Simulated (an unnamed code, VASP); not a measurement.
# Cross-check of BaS between VASP and the unnamed code, part 2 of 2

Aim: how closely do two programs agree when they are given the same cell, functional and k mesh? The cell is taken from a series of VASP runs on this material, whose earlier steps may have relaxed, scaled or displaced it; both programs get it as it stands.

VASP 6.6.1 and the unnamed code.

So far: Set-up; VASP: elastic constants, LDA.

## 3. The unnamed code: elastic constants, LDA

Level of this step: the unnamed code beside VASP: Kohn-Sham DFT, plane waves, LDA (unnamed code).

The unnamed code runs on its default PAW (the set named soft_2) files.

The same cell, functional (in two slightly different forms), mesh and smearing now go to the unnamed code, which takes its cutoff from its data sets.

Contents of input.yaml:

```yaml
crystal:
  lattice:
    - [0.0, 3.1514116079, 3.1514116079]
    - [3.1514116079, 0.0, 3.1514116079]
    - [3.1514116079, 3.1514116079, 0.0]
  atoms:
    - { symbol: Ba, position: [0.0, 0.0, 0.0] }
    - { symbol: S, position: [0.5, 0.5, 0.5] }
hamiltonian:
  xc: lda
  pseudopotentials: { kind: paw }
kpoints:
  mp_grid: { grid: [8, 8, 8] }
scf:
  occupations: { method: gaussian, width: 0.03 }
elastic:
  mode: relaxed_ion
  stencil: two_point
output:
  forces: true
  stress: true
```

Launch:

```sh
> dft run input.yaml --threads 4 --pin off --max-ram 9216MiB --backend cpu --events-out ev --progress --plain --runs-dir out
```

Numbers of over 12 decimals in the logs are rounded to 6 here.

Log:

```text
Engine: dft, aarch64-unknown-linux-gnu
Pseudopotentials: kind: paw
Pseudopotential: Ba, paw, valence charge 10, recommended cutoff 420 eV (normal), Ba.paw
Pseudopotential: S, paw, valence charge 6, recommended cutoff 420 eV (normal), S.paw
Functional definition: SPW92
  exchange = slater_x
  correlation = pw_c
Crystal: 2 atoms, lattice volume = 62.596 Å³
Basis set: ecut = 420 eV, 1243 PW (Γ)
Bands: 12, of which v1, the nominal top of the filled ones, is band 8 counted from 1 (7 counted from 0)
Symmetry: 48 space group operations
Space group: Fm-3m (ITA 225), of the structure as read, at distance tolerance 4.0e-5 Å
k-points: 29 of 512
Non-local potential: Ba, projectors of the file, l = 0: 3, l = 1: 2, l = 2: 2, l = 3: 2
Non-local potential: S, projectors of the file, l = 0: 2, l = 1: 2, l = 2: 2
PAW form: soft (Blöchl's): semilocal exchange-correlation on the pseudo side does not see the compensation charge
PAW frozen core: Ba, regenerated for the run's functional, and the local potential with it (the file was generated under x = pbe(κ = 0.804, μ = 0.219515), c = pbe(β = 0.066725))
PAW frozen core: S, regenerated for the run's functional, and the local potential with it (the file was generated under x = pbe(κ = 0.804, μ = 0.219515), c = pbe(β = 0.066725))
PAW one-centre angular grid: Ba, 194 points (default); XC on 64 Gauss nodes
PAW one-centre angular grid: S, 110 points (default); XC on 64 Gauss nodes
Initial density: superposition of atomic densities (neutral atoms: chi_scale 0, normalization atom), corrected by the library's trained network
Initial wavefunctions: pseudopotential atomic-orbital guess
Functional: x = slater, c = lda
SCF iter   1: F=—  HF=-6653.466466 eV  |F-HF|=—  |Δ(HF+E_count)|=         —  Δρ=5.46e-3  dr2=3.12e-2  ethr=1.77e-3  ⟨swp⟩=9.7  Hψ=2919  notcnv=0
preconditioner: auto → none  [insulator: Δε(μ)=1.805 eV  Ē_g=11.833 eV  σ=0.030 eV  W_gap=1.00  n_scr=14 (ndim 8)  ℏωp=17.6 eV  f_vac=0.000  D(μ)=0.00/eV (n_scr^D=0)  ε∞_Penn≈3.2]
SCF iter   2: F=—  HF=-6653.458051 eV  |F-HF|=—  |Δ(HF+E_count)|=   8.41e-3  Δρ=2.69e-3  dr2=4.00e-3  ethr=1.95e-4  ⟨swp⟩=3.1  Hψ=897  notcnv=0
SCF iter   3: F=—  HF=-6653.456875 eV  |F-HF|=—  |Δ(HF+E_count)|=   1.18e-3  Δρ=1.18e-3  dr2=5.84e-4  ethr=2.50e-5  ⟨swp⟩=2.1  Hψ=548  notcnv=0
SCF iter   4: F=—  HF=-6653.456740 eV  |F-HF|=—  |Δ(HF+E_count)|=   1.35e-4  Δρ=2.50e-4  dr2=1.99e-5  ethr=3.65e-6  ⟨swp⟩=1.0  Hψ=348  notcnv=0
SCF iter   5: F=—  HF=-6653.456735 eV  |F-HF|=—  |Δ(HF+E_count)|=   4.75e-6  Δρ=3.38e-5  dr2=3.38e-7  ethr=1.25e-7  ⟨swp⟩=1.9  Hψ=481  notcnv=0
SCF iter   6: F=—  HF=-6653.456736 eV  |F-HF|=—  |Δ(HF+E_count)|=   1.87e-7  Δρ=5.05e-6  dr2=2.79e-8  ethr=2.11e-9  ⟨swp⟩=2.2  Hψ=564  notcnv=0
SCF iter   7: F=—  HF=-6653.456736 eV  |F-HF|=—  |Δ(HF+E_count)|=   7.01e-9  Δρ=7.18e-7  dr2=4.74e-10  ethr=1.74e-10  ⟨swp⟩=2.0  Hψ=433  notcnv=0
SCF iter   8: F=—  HF=-6653.456736 eV  |F-HF|=—  |Δ(HF+E_count)|=  9.28e-11  Δρ=3.33e-8  dr2=3.45e-13  ethr=2.96e-12  ⟨swp⟩=2.6  Hψ=572  notcnv=0
SCF iter   9: F=-6653.456736 eV  HF=-6653.456736 eV  |F-HF|=3.64e-12  |Δ(HF+E_count)|=  9.09e-13  Δρ=3.82e-9  dr2=4.23e-15  ethr=1.00e-12  ⟨swp⟩=4.8  Hψ=1258  notcnv=0
SCF 1 converged in 9 iterations: F = -6653.456736 eV  dr2 = 4.23e-15
  greatest PAW one-centre occupation: 0.956 electrons in one spin orbital (limit 2), on the Ba atom at site 0 (counted from 0), in its partial waves of l = 0
Crystal: 2 atoms, lattice volume = 62.471 Å³
Symmetry: 16 space group operations
k-points: 59 of 512
Initial density: handed on by an earlier stage of this run
Initial wavefunctions: those handed on with the density
iter 1 solved again at ethr=3.49e-8 eV; its pass at ethr=3.10e-3 eV (dr2=5.58e-6 eV) is discarded
[...]
eigensolver tolerance schedule calibrated: the retry pair's looser diagonalisation under-reported the residual by θ = 0.57 (0.12/decade); ethr = c·dr2/N_el runs at the constant in force after the calibration composes with the one it found (an armed cap, an earlier calibration), c = 7.4e-2
preconditioner: auto → none  [insulator: Δε(μ)=1.934 eV  Ē_g=11.877 eV  σ=0.030 eV  W_gap=1.00  n_scr=14 (ndim 8)  ℏωp=17.6 eV  f_vac=0.000  D(μ)=0.00/eV (n_scr^D=0)  ε∞_Penn≈3.2]
[...]
SCF 2 converged in 8 iterations: F = -6653.457227 eV  dr2 = 3.82e-15
Crystal: 2 atoms, lattice volume = 62.721 Å³
[...]
preconditioner: auto → none  [insulator: Δε(μ)=1.942 eV  Ē_g=11.869 eV  σ=0.030 eV  W_gap=1.00  n_scr=14 (ndim 8)  ℏωp=17.5 eV  f_vac=0.000  D(μ)=0.00/eV (n_scr^D=0)  ε∞_Penn≈3.2]
[...]
SCF 3 converged in 5 iterations: F = -6653.456074 eV  dr2 = 4.34e-15
Symmetry: 8 space group operations
k-points: 95 of 512
[...]
preconditioner: auto → none  [insulator: Δε(μ)=1.939 eV  Ē_g=11.873 eV  σ=0.030 eV  W_gap=1.00  n_scr=14 (ndim 8)  ℏωp=17.6 eV  f_vac=0.000  D(μ)=0.00/eV (n_scr^D=0)  ε∞_Penn≈3.2]
[...]
SCF iter   3: F=—  HF=-6653.456720 eV  |F-HF|=—  |Δ(HF+E_count)|=   8.16e-8  Δρ=1.45e-6  dr2=8.52e-10  ethr=1.22e-9  ⟨swp⟩=1.9  Hψ=1713  notcnv=0
SCF iter   4: F=—  HF=-6653.456720 eV  |F-HF|=—  |Δ(HF+E_count)|=  5.40e-10  Δρ=1.16e-7  dr2=8.74e-12  ethr=5.32e-12  ⟨swp⟩=2.3  Hψ=1857  notcnv=0
SCF iter   5: F=—  HF=-6653.456720 eV  |F-HF|=—  |Δ(HF+E_count)|=  4.55e-12  Δρ=7.80e-8  dr2=7.44e-12  ethr=5.46e-14 (applied; sched 1.00e-12)  ⟨swp⟩=2.6  Hψ=2009  notcnv=0
SCF iter   6: F=-6653.456720 eV  HF=-6653.456720 eV  |F-HF|=3.64e-12  |Δ(HF+E_count)|=  6.37e-12  Δρ=1.23e-8  dr2=4.66e-14  ethr=1.00e-12  ⟨swp⟩=3.7  Hψ=4675  notcnv=0
SCF 4 converged in 6 iterations: F = -6653.456720 eV  dr2 = 4.66e-14
iter 1 solved again at ethr=1.00e-12 eV; its pass at ethr=3.10e-3 eV (dr2=8.47e-11 eV) is discarded
SCF iter   1: F=—  HF=-6653.456720 eV  |F-HF|=—  |Δ(HF+E_count)|=         —  Δρ=5.49e-7  dr2=5.83e-11  ethr=1.00e-12  ⟨swp⟩=2.9  Hψ=10309  notcnv=0
SCF iter   2: F=—  HF=-6653.456720 eV  |F-HF|=—  |Δ(HF+E_count)|=  1.64e-11  Δρ=2.59e-7  dr2=8.26e-12  ethr=3.65e-13 (applied; sched 1.00e-12)  ⟨swp⟩=2.0  Hψ=1900  notcnv=0
SCF iter   3: F=—  HF=-6653.456720 eV  |F-HF|=—  |Δ(HF+E_count)|=  1.00e-11  Δρ=5.95e-8  dr2=1.03e-12  ethr=5.16e-14 (applied; sched 1.00e-12)  ⟨swp⟩=2.4  Hψ=1915  notcnv=0
SCF iter   4: F=—  HF=-6653.456720 eV  |F-HF|=—  |Δ(HF+E_count)|=  1.82e-12  Δρ=1.87e-8  dr2=1.59e-13  ethr=6.45e-15 (applied; sched 1.00e-12)  ⟨swp⟩=2.0  Hψ=1502  notcnv=0
SCF iter   5: F=-6653.456720 eV  HF=-6653.456720 eV  |F-HF|=1.82e-12  |Δ(HF+E_count)|=  9.09e-13  Δρ=3.57e-9  dr2=5.24e-15  ethr=1.00e-12  ⟨swp⟩=4.0  Hψ=3619  notcnv=0
SCF 5 converged in 5 iterations: F = -6653.456720 eV  dr2 = 5.24e-15
SCF converged after 9 iterations
Free energy (F): -6653.456736 eV
Harris-Foulkes:  -6653.456736 eV  (|F-HF|=3.64e-12)
Internal energy: -6653.456736 eV  (E = F + TS)
E sigma→0 (E₀):  -6653.456736 eV
Fermi energy:    6.891877 eV
--- Per-component energies (eV) ---
  E_band       = -48.160003
  E_kinetic    = 277.413329
  E_local      = -390.489562  (includes V_loc(G=0)·N_el)
  E_nonlocal   = 89.381271
  E_hartree    = 122.555074
  E_xc         = -264.568627
  E_vxc        = -225.418641  (∫ρ·V_xc dr)
  E_paw        = -5626.523649  (= ΣΔE_a)
  E_vpaw       = -44.156548  (= ΣTr[D̂ρ^β])
  E_aug_tail   = -0.000000  (compensation charges beyond the density's cutoff)
  E_ewald      = -861.660285
  E_core_change = 0.435713  (= ΣΔE_core)
  E_smearing   = -0.000000  (= −TS)
  E_closure    = 0.000000  (closes the sum)
  Σ components = -6653.456736   (vs F -6653.456736, Δ=0.00e0)
--- Forces (eV/Å), atoms counted from 1 ---
  atom   1  Ba    -0.00000000     0.00000000     0.00000000
  atom   2  S      0.00000000    -0.00000000     0.00000000
  max |Σ_I F_I| component: 9.43e-30 eV/Å
--- Stress (GPa, compression-positive) ---
       -0.738244       0.000000       0.000000
        0.000000      -0.738244      -0.000000
        0.000000      -0.000000      -0.738244
  P = ⅓ Tr σ = -0.7382 GPa (-7.382 kbar)
--- Band table (eV; the first three rows and the last of 29) ---
  k-point 0: bands = [... 4 lower, -4.3979, 5.9211, 5.9211, 5.9211, 9.5099, 9.7376, 9.7376, 9.7376]
  k-point 1: bands = [... 4 lower, -3.9714, 5.4907, 5.7066, 5.7066, 9.7045, 9.9707, 9.9707, 10.1406]
  k-point 2: bands = [... 4 lower, -3.4420, 4.7196, 5.2819, 5.2819, 9.8918, 10.6269, 10.6269, 11.3915]
  k-point 28: bands = [... 4 lower, -3.6164, 4.7706, 5.5065, 5.5065, 10.0848, 10.0848, 12.3932, 12.8813]
--- Elastic constants: 2 strain directions × 2 members + reference (group order 48) ---
  dense FFT box of the reference and of every strained cell: 30×30×30
  strains applied: 11, 23; error gains: componentwise 1.00 (the most a stress slope's error grows in a printed constant), spectral 1.73 (1 for all six strains in a standard setting)
  C = ∂σ_k/∂η_j (tension-positive GPa; Voigt order 11 22 33 23 13 12):
       107.755     17.364     17.364      0.000      0.000     -0.000
        17.364    107.755     17.364     -0.000      0.000      0.000
        17.364     17.364    107.755      0.000     -0.000     -0.000
         0.000     -0.000     -0.000     18.681     -0.000     -0.000
         0.000     -0.000     -0.000     -0.000     18.681      0.000
        -0.000      0.000      0.000     -0.000     -0.000     18.681
  reference stress σ⁰ (GPa):      0.738      0.738      0.738      0.000     -0.000     -0.000
  C* (energy form; C + prestress term) asymmetry max|C*_kj − C*_jk| = 7.105e-15 GPa — a small one proves nothing (zero by symmetry where the batch's group is 432, −43m or m−3m); a large one is finite-difference/SCF noise where every solve meets its electron count
  moduli (Voigt/Reuss/Hill, GPa): K = 47.49/47.49/47.49   G = 29.29/24.41/26.85   E = 67.77   ν = 0.262
  mechanically stable: yes (min eigenvalue of sym C = 18.68 GPa)
  strain η (Voigt 11):  stress-route row diagonal C_11 = 107.76 GPa, energy-path curvature d²(F+E_count+ΔE)/dδ²/Ω₀ = 107.74 GPa
         δ    σ_11 (GPa)             F (eV)   n_scf  n_hpsi   n_pw
    -2.000e-3       0.5198       -6653.4572271       8   16196   1243   relax 0 steps, max|allowed force component| 6.21e-30 eV/Å
     2.000e-3       0.9508       -6653.4560743       5   12777   1243   relax 0 steps, max|allowed force component| 1.41e-29 eV/Å
  strain η (Voigt 23):  stress-route row diagonal C_44 = 18.68 GPa, energy-path curvature d²(F+E_count+ΔE)/dδ²/Ω₀ = 18.31 GPa
         δ    σ_23 (GPa)             F (eV)   n_scf  n_hpsi   n_pw
    -2.000e-3      -0.0374       -6653.4567205       6   23918   1243   relax 0 steps, max|allowed force component| 7.49e-30 eV/Å
     2.000e-3       0.0374       -6653.4567205       5   21315   1243   relax 0 steps, max|allowed force component| 4.98e-30 eV/Å
```

Elapsed: 7.8 s, on 4 threads of Arm Neoverse N1, shared host; peak memory 0.38 GiB; 28 s of CPU time.

The run ends at a pressure of -0.74 GPa.

## 4. Differences

Known differences besides the potentials themselves: the two LDA forms differ slightly; the cutoff is 420 eV in the unnamed code and 700 eV in VASP; VASP's log shows a relativistic correction to its local exchange, the unnamed code's none. Total energies have different zeros and are not compared.

The two programs side by side:

```
 quantity  unnamed  VASP  difference
C11 (GPa)   107.8  117.1     -8.01 %
C22 (GPa)   107.8  117.1     -8.01 %
C33 (GPa)   107.8  117.1     -8.01 %
C12 (GPa)    17.4   17.3     +0.17 %
C13 (GPa)    17.4   17.3     +0.17 %
C23 (GPa)    17.4   17.3     +0.17 %
C44 (GPa)    18.7   18.7     +0.00 %
C55 (GPa)    18.7   18.7     +0.00 %
C66 (GPa)    18.7   18.7     +0.00 %
```

## 5. Other set-ups

Further runs change the set-up of one program: the unnamed code's method, potentials or start, or VASP's data sets, cutoff or form of LDA. The table gives the unnamed code less VASP for each quantity, since a change that brings one quantity closer may part another.

```
                                       run  C11 (%)  C22 (%)  C33 (%)  C12 (%)  C13 (%)  C23 (%)
                                  as above     -8.0     -8.0     -8.0     0.17     0.17     0.17
                      cores kept as stored     -7.5     -7.5     -7.5     0.35     0.35     0.35
  unnamed's larger PAW set (cutoff 580 eV)     -8.1     -8.1     -8.1    0.058    0.058    0.058
norm-conserving potentials (cutoff 770 eV)     -8.6     -8.6     -8.6    -0.52    -0.52    -0.52
```

Wall times of the further runs, in the table's order: the unnamed code 7.8 s, the unnamed code 14 s and the unnamed code 17 s, on 4 threads of Arm Neoverse N1, shared host.

## 6. The unnamed code: relaxation of cell and atoms, r2SCAN

The relaxed volume is the usual yardstick between codes: its relative difference is about their pressure difference at one cell divided by the bulk modulus. The cell compared in this pair holds 66.46 Å³, against 62.60 Å³ for the pair before.

The cell is taken from a series of VASP runs on this material, whose earlier steps may have relaxed, scaled or displaced it; both programs get it as it stands.

Contents of input.yaml:

```yaml
crystal:
  lattice:
    - [0.0, 3.2149012787, 3.2149012787]
    - [3.2149012787, 0.0, 3.2149012787]
    - [3.2149012787, 3.2149012787, 0.0]
  atoms:
    - { symbol: Ba, position: [0.0, 0.0, 0.0] }
    - { symbol: S, position: [0.5, 0.5, 0.5] }
hamiltonian:
  xc: r2scan
  pseudopotentials: { kind: paw }
kpoints:
  mp_grid: { grid: [6, 6, 6] }
scf:
  occupations: { method: gaussian, width: 0.03 }
relax:
  f_tol: 0.01
  max_steps: 60
  cell: { stress_tol: 0.05 }
output:
  forces: true
  stress: true
```

Log:

```text
[...]
Crystal: 2 atoms, lattice volume = 66.456 Å³
Basis set: ecut = 500 eV, 1687 PW (Γ), exchange–correlation on 144×144×144 points (64 copies of the dense FFT grid, shifted against one another)
Bands: 12, of which v1, the nominal top of the filled ones, is band 8 counted from 1 (7 counted from 0)
Symmetry: 48 space group operations
[...]
k-points: 16 of 216
[...]
P = ⅓ Tr σ = 0.0315 GPa (0.315 kbar)
--- Relaxed structure (2 steps of the walk, 2 accepted, 1 SCFs on fresh bases) ---
  F+E_penalty+E_count = -6875.13147904 eV   max|allowed force component| = 1.367e-29 eV/Å   (the final SCF, on the basis selected at the relaxed cell)
  cell:  # Å, volume = 66.2612 Å³
    - [0.0, 3.211761, 3.211761]
    - [3.211761, 0, 3.211761]
    - [3.211761, 3.211761, 0]
  atoms:
    - { symbol: Ba, position: [0, 0, 0] }
    - { symbol: S, position: [0.500000, 0.500000, 0.500000] }
[key lines of the parts left out:]
SCF converged after 5 iterations
Free energy (F): -6875.131479 eV
Fermi energy:    6.686830 eV
```

It took 4.5 s on 4 threads; peak memory 0.51 GiB; 15 s of CPU time.

## 7. VASP: relaxation of cell and atoms, r2SCAN

The same cell, functional, mesh and smearing now go to VASP, with its own data sets and cutoff.

Contents of INCAR:

```
SYSTEM = BaS
PREC = Accurate
ENCUT = 500
EDIFF = 1E-07
NELM = 100
ISMEAR = 0
SIGMA = 0.03
LREAL = .FALSE.
ALGO = Normal
METAGGA = R2SCAN
LASPH = .TRUE.
NBANDS = 14
LORBIT = 11
LWAVE = .FALSE.
LCHARG = .FALSE.
KPAR = 4
IBRION = 2
NSW = 50
ISIF = 3
EDIFFG = -0.002
```

Contents of POSCAR:

```
BaS
1.0
    0.0000000000      3.2149012787      3.2149012787
    3.2149012787      0.0000000000      3.2149012787
    3.2149012787      3.2149012787      0.0000000000
Ba S
1 1
Direct
    0.0000000000      0.0000000000      0.0000000000
    0.5000000000      0.5000000000      0.5000000000
```

Contents of KPOINTS:

```
Automatic mesh
0
Gamma
6 6 6
0 0 0
```

Potentials, in the order of the species: Ba_sv and S (PBE family, release 64).

Launch:

```sh
> mpirun -np 4 vasp_std
```

Log:

```text
[banner, memory and clock lines left out]
running    4 mpi-ranks, on    1 nodes
[...]
|                                                                             |
|               ----> ADVICE to this user running VASP <----                  |
|                                                                             |
|     You enforced a specific xc type in the INCAR file but a different       |
|     [... a line on the potential file left out ...]
|     I HOPE YOU KNOW WHAT YOU ARE DOING!                                     |
|                                                                             |

 LDA part: xc-table for (None), standard interpolation
 POSCAR, INCAR and KPOINTS ok, starting setup
[...]
entering main loop
       N       E                     dE             d eps       ncg     rms          rms(c)
DAV:   1     0.537766218902E+02    0.53777E+02   -0.68965E+03   448   0.988E+02
DAV:   2    -0.378314985999E+02   -0.91608E+02   -0.82153E+02   616   0.181E+02
[...]
2 F= -.39206668E+02 E0= -.39206668E+02  d E =-.804093E-03
 trial-energy change:   -0.000804  1 .order   -0.000824   -0.002529    0.000882
 step:   0.7348(harm=  0.7415)  dis= 0.00000  next Energy=   -39.206785 (dE=-0.921E-03)
[...]
N       E                     dE             d eps       ncg     rms          rms(c)
DAV:   1    -0.392074632794E+02   -0.79533E-03   -0.23192E-02   526   0.109E+00    0.177E-01
DAV:   2    -0.392069257515E+02    0.53753E-03   -0.11679E-03   526   0.245E-01    0.727E-02
DAV:   3    -0.392067717257E+02    0.15403E-03   -0.43449E-04   620   0.139E-01    0.416E-02
DAV:   4    -0.392067761051E+02   -0.43794E-05   -0.14553E-05   684   0.267E-02    0.284E-02
DAV:   5    -0.392067828613E+02   -0.67562E-05   -0.95457E-06   690   0.197E-02    0.844E-03
DAV:   6    -0.392067848290E+02   -0.19677E-05   -0.23580E-07   468   0.418E-03    0.935E-04
DAV:   7    -0.392067853799E+02   -0.55085E-06   -0.33112E-08   326   0.135E-03    0.229E-04
DAV:   8    -0.392067854924E+02   -0.11246E-06   -0.75248E-09   248   0.684E-04    0.927E-05
DAV:   9    -0.392067854830E+02    0.93430E-08   -0.21644E-09   242   0.263E-04
   3 F= -.39206785E+02 E0= -.39206785E+02  d E =-.921601E-03
[...]
reached required accuracy - stopping structural energy minimisation
```

Parts of OUTCAR (step 7):

```text
  Total        0.0008528      0.0008528      0.0008528      0.0000000      0.0000000      0.0000000
  in kB        0.0203567      0.0203567      0.0203567      0.0000000      0.0000000      0.0000000
  external PRESSURE =       0.0203567 kB  Pullay stress =       0.0000000 kB

 POSITION                                       TOTAL-FORCE (eV/Angst)
 -----------------------------------------------------------------------------------
      0.00000      0.00000      0.00000        -0.000000      0.000000     -0.000000
      3.22555      3.22555      3.22555         0.000000     -0.000000      0.000000
 -----------------------------------------------------------------------------------
    total drift:                                0.000000      0.000000      0.000000

  FREE ENERGIE OF THE ION-ELECTRON SYSTEM (eV)
  ---------------------------------------------------
  free  energy   TOTEN  =       -39.2067854830 eV

  energy  without entropy=      -39.2067854830  energy(sigma->0) =      -39.20678548

 reached required accuracy - stopping structural energy minimisation

[... 3 further parts left out ...]
[key lines of the parts left out:]
E-fermi :   1.2608
```

## 8. Side by side

What differs besides the data sets and the points named for the pairs above, as far as they apply: VASP keeps PBE cores, the unnamed code makes them for the functional; both relaxations stop at a tolerance, which leaves soft axes loose, and VASP keeps its plane-wave basis; the unnamed code adds a Pulay correction to the stress that steers its cell, VASP none. Total energies have different zeros and are not compared.

Both answers:

| quantity | unnamed code | VASP | difference |
| --- | --- | --- | --- |
| volume (Å³) | 66.26 | 67.12 | -1.28 % |
| edge a after relaxation, in the typed setting (Å) | 4.542 | 4.562 | -0.43 % |

The walks stopped with 0.03 GPa left in the unnamed code and 0.00 GPa in VASP; each walk ends within a tolerance, so the volume difference is uncertain by about these residues over the bulk modulus, most in soft cells.

A further unnamed-code single point at VASP's end cell gives -0.53 GPa where VASP has 0.00 GPa.

## 9. Outcome

```json
{"difference in C11 (elastic constants, LDA)": "-8.0 %", "difference in volume (relaxation of cell and atoms, r2SCAN)": "-1.3 %"}
```

In words: The difference in C11 is -8.0 % (elastic constants, LDA), beyond the 5 % picked in this series as the mark of a large difference. Elastic constants, LDA, cores kept as stored: the difference in C12 goes from 0.17 to 0.35 %; the difference in C13 goes from 0.17 to 0.35 %; the difference in C23 goes from 0.17 to 0.35 %. Elastic constants, LDA, the unnamed code's larger PAW set (cutoff 580 eV): the difference in C12 goes from 0.17 to 0.058 %; the difference in C13 goes from 0.17 to 0.058 %; the difference in C23 goes from 0.17 to 0.058 %. Elastic constants, LDA, norm-conserving potentials (cutoff 770 eV): the difference in C12 goes from 0.17 to -0.52 %; the difference in C13 goes from 0.17 to -0.52 %; the difference in C23 goes from 0.17 to -0.52 %. A pressure difference of -0.53 GPa at VASP's end cell goes with -1.3 % of volume. Such differences can come from data sets, numerical settings and the points named under the comparisons, not from the functional's error against experiment.

[Lines on the potential files, build, host, timing and source positions are cut from VASP's logs without a mark.]

[Logs are printed without paths, hosts, clocks, repeated set-up lines and the standing remarks that a program may print on its own settings, such as how far it seeks lower states.]

[Hosts, paths, dates, database ids (printed as entryN), source tags and the programs' standing remarks are cut or masked in the printed files.]
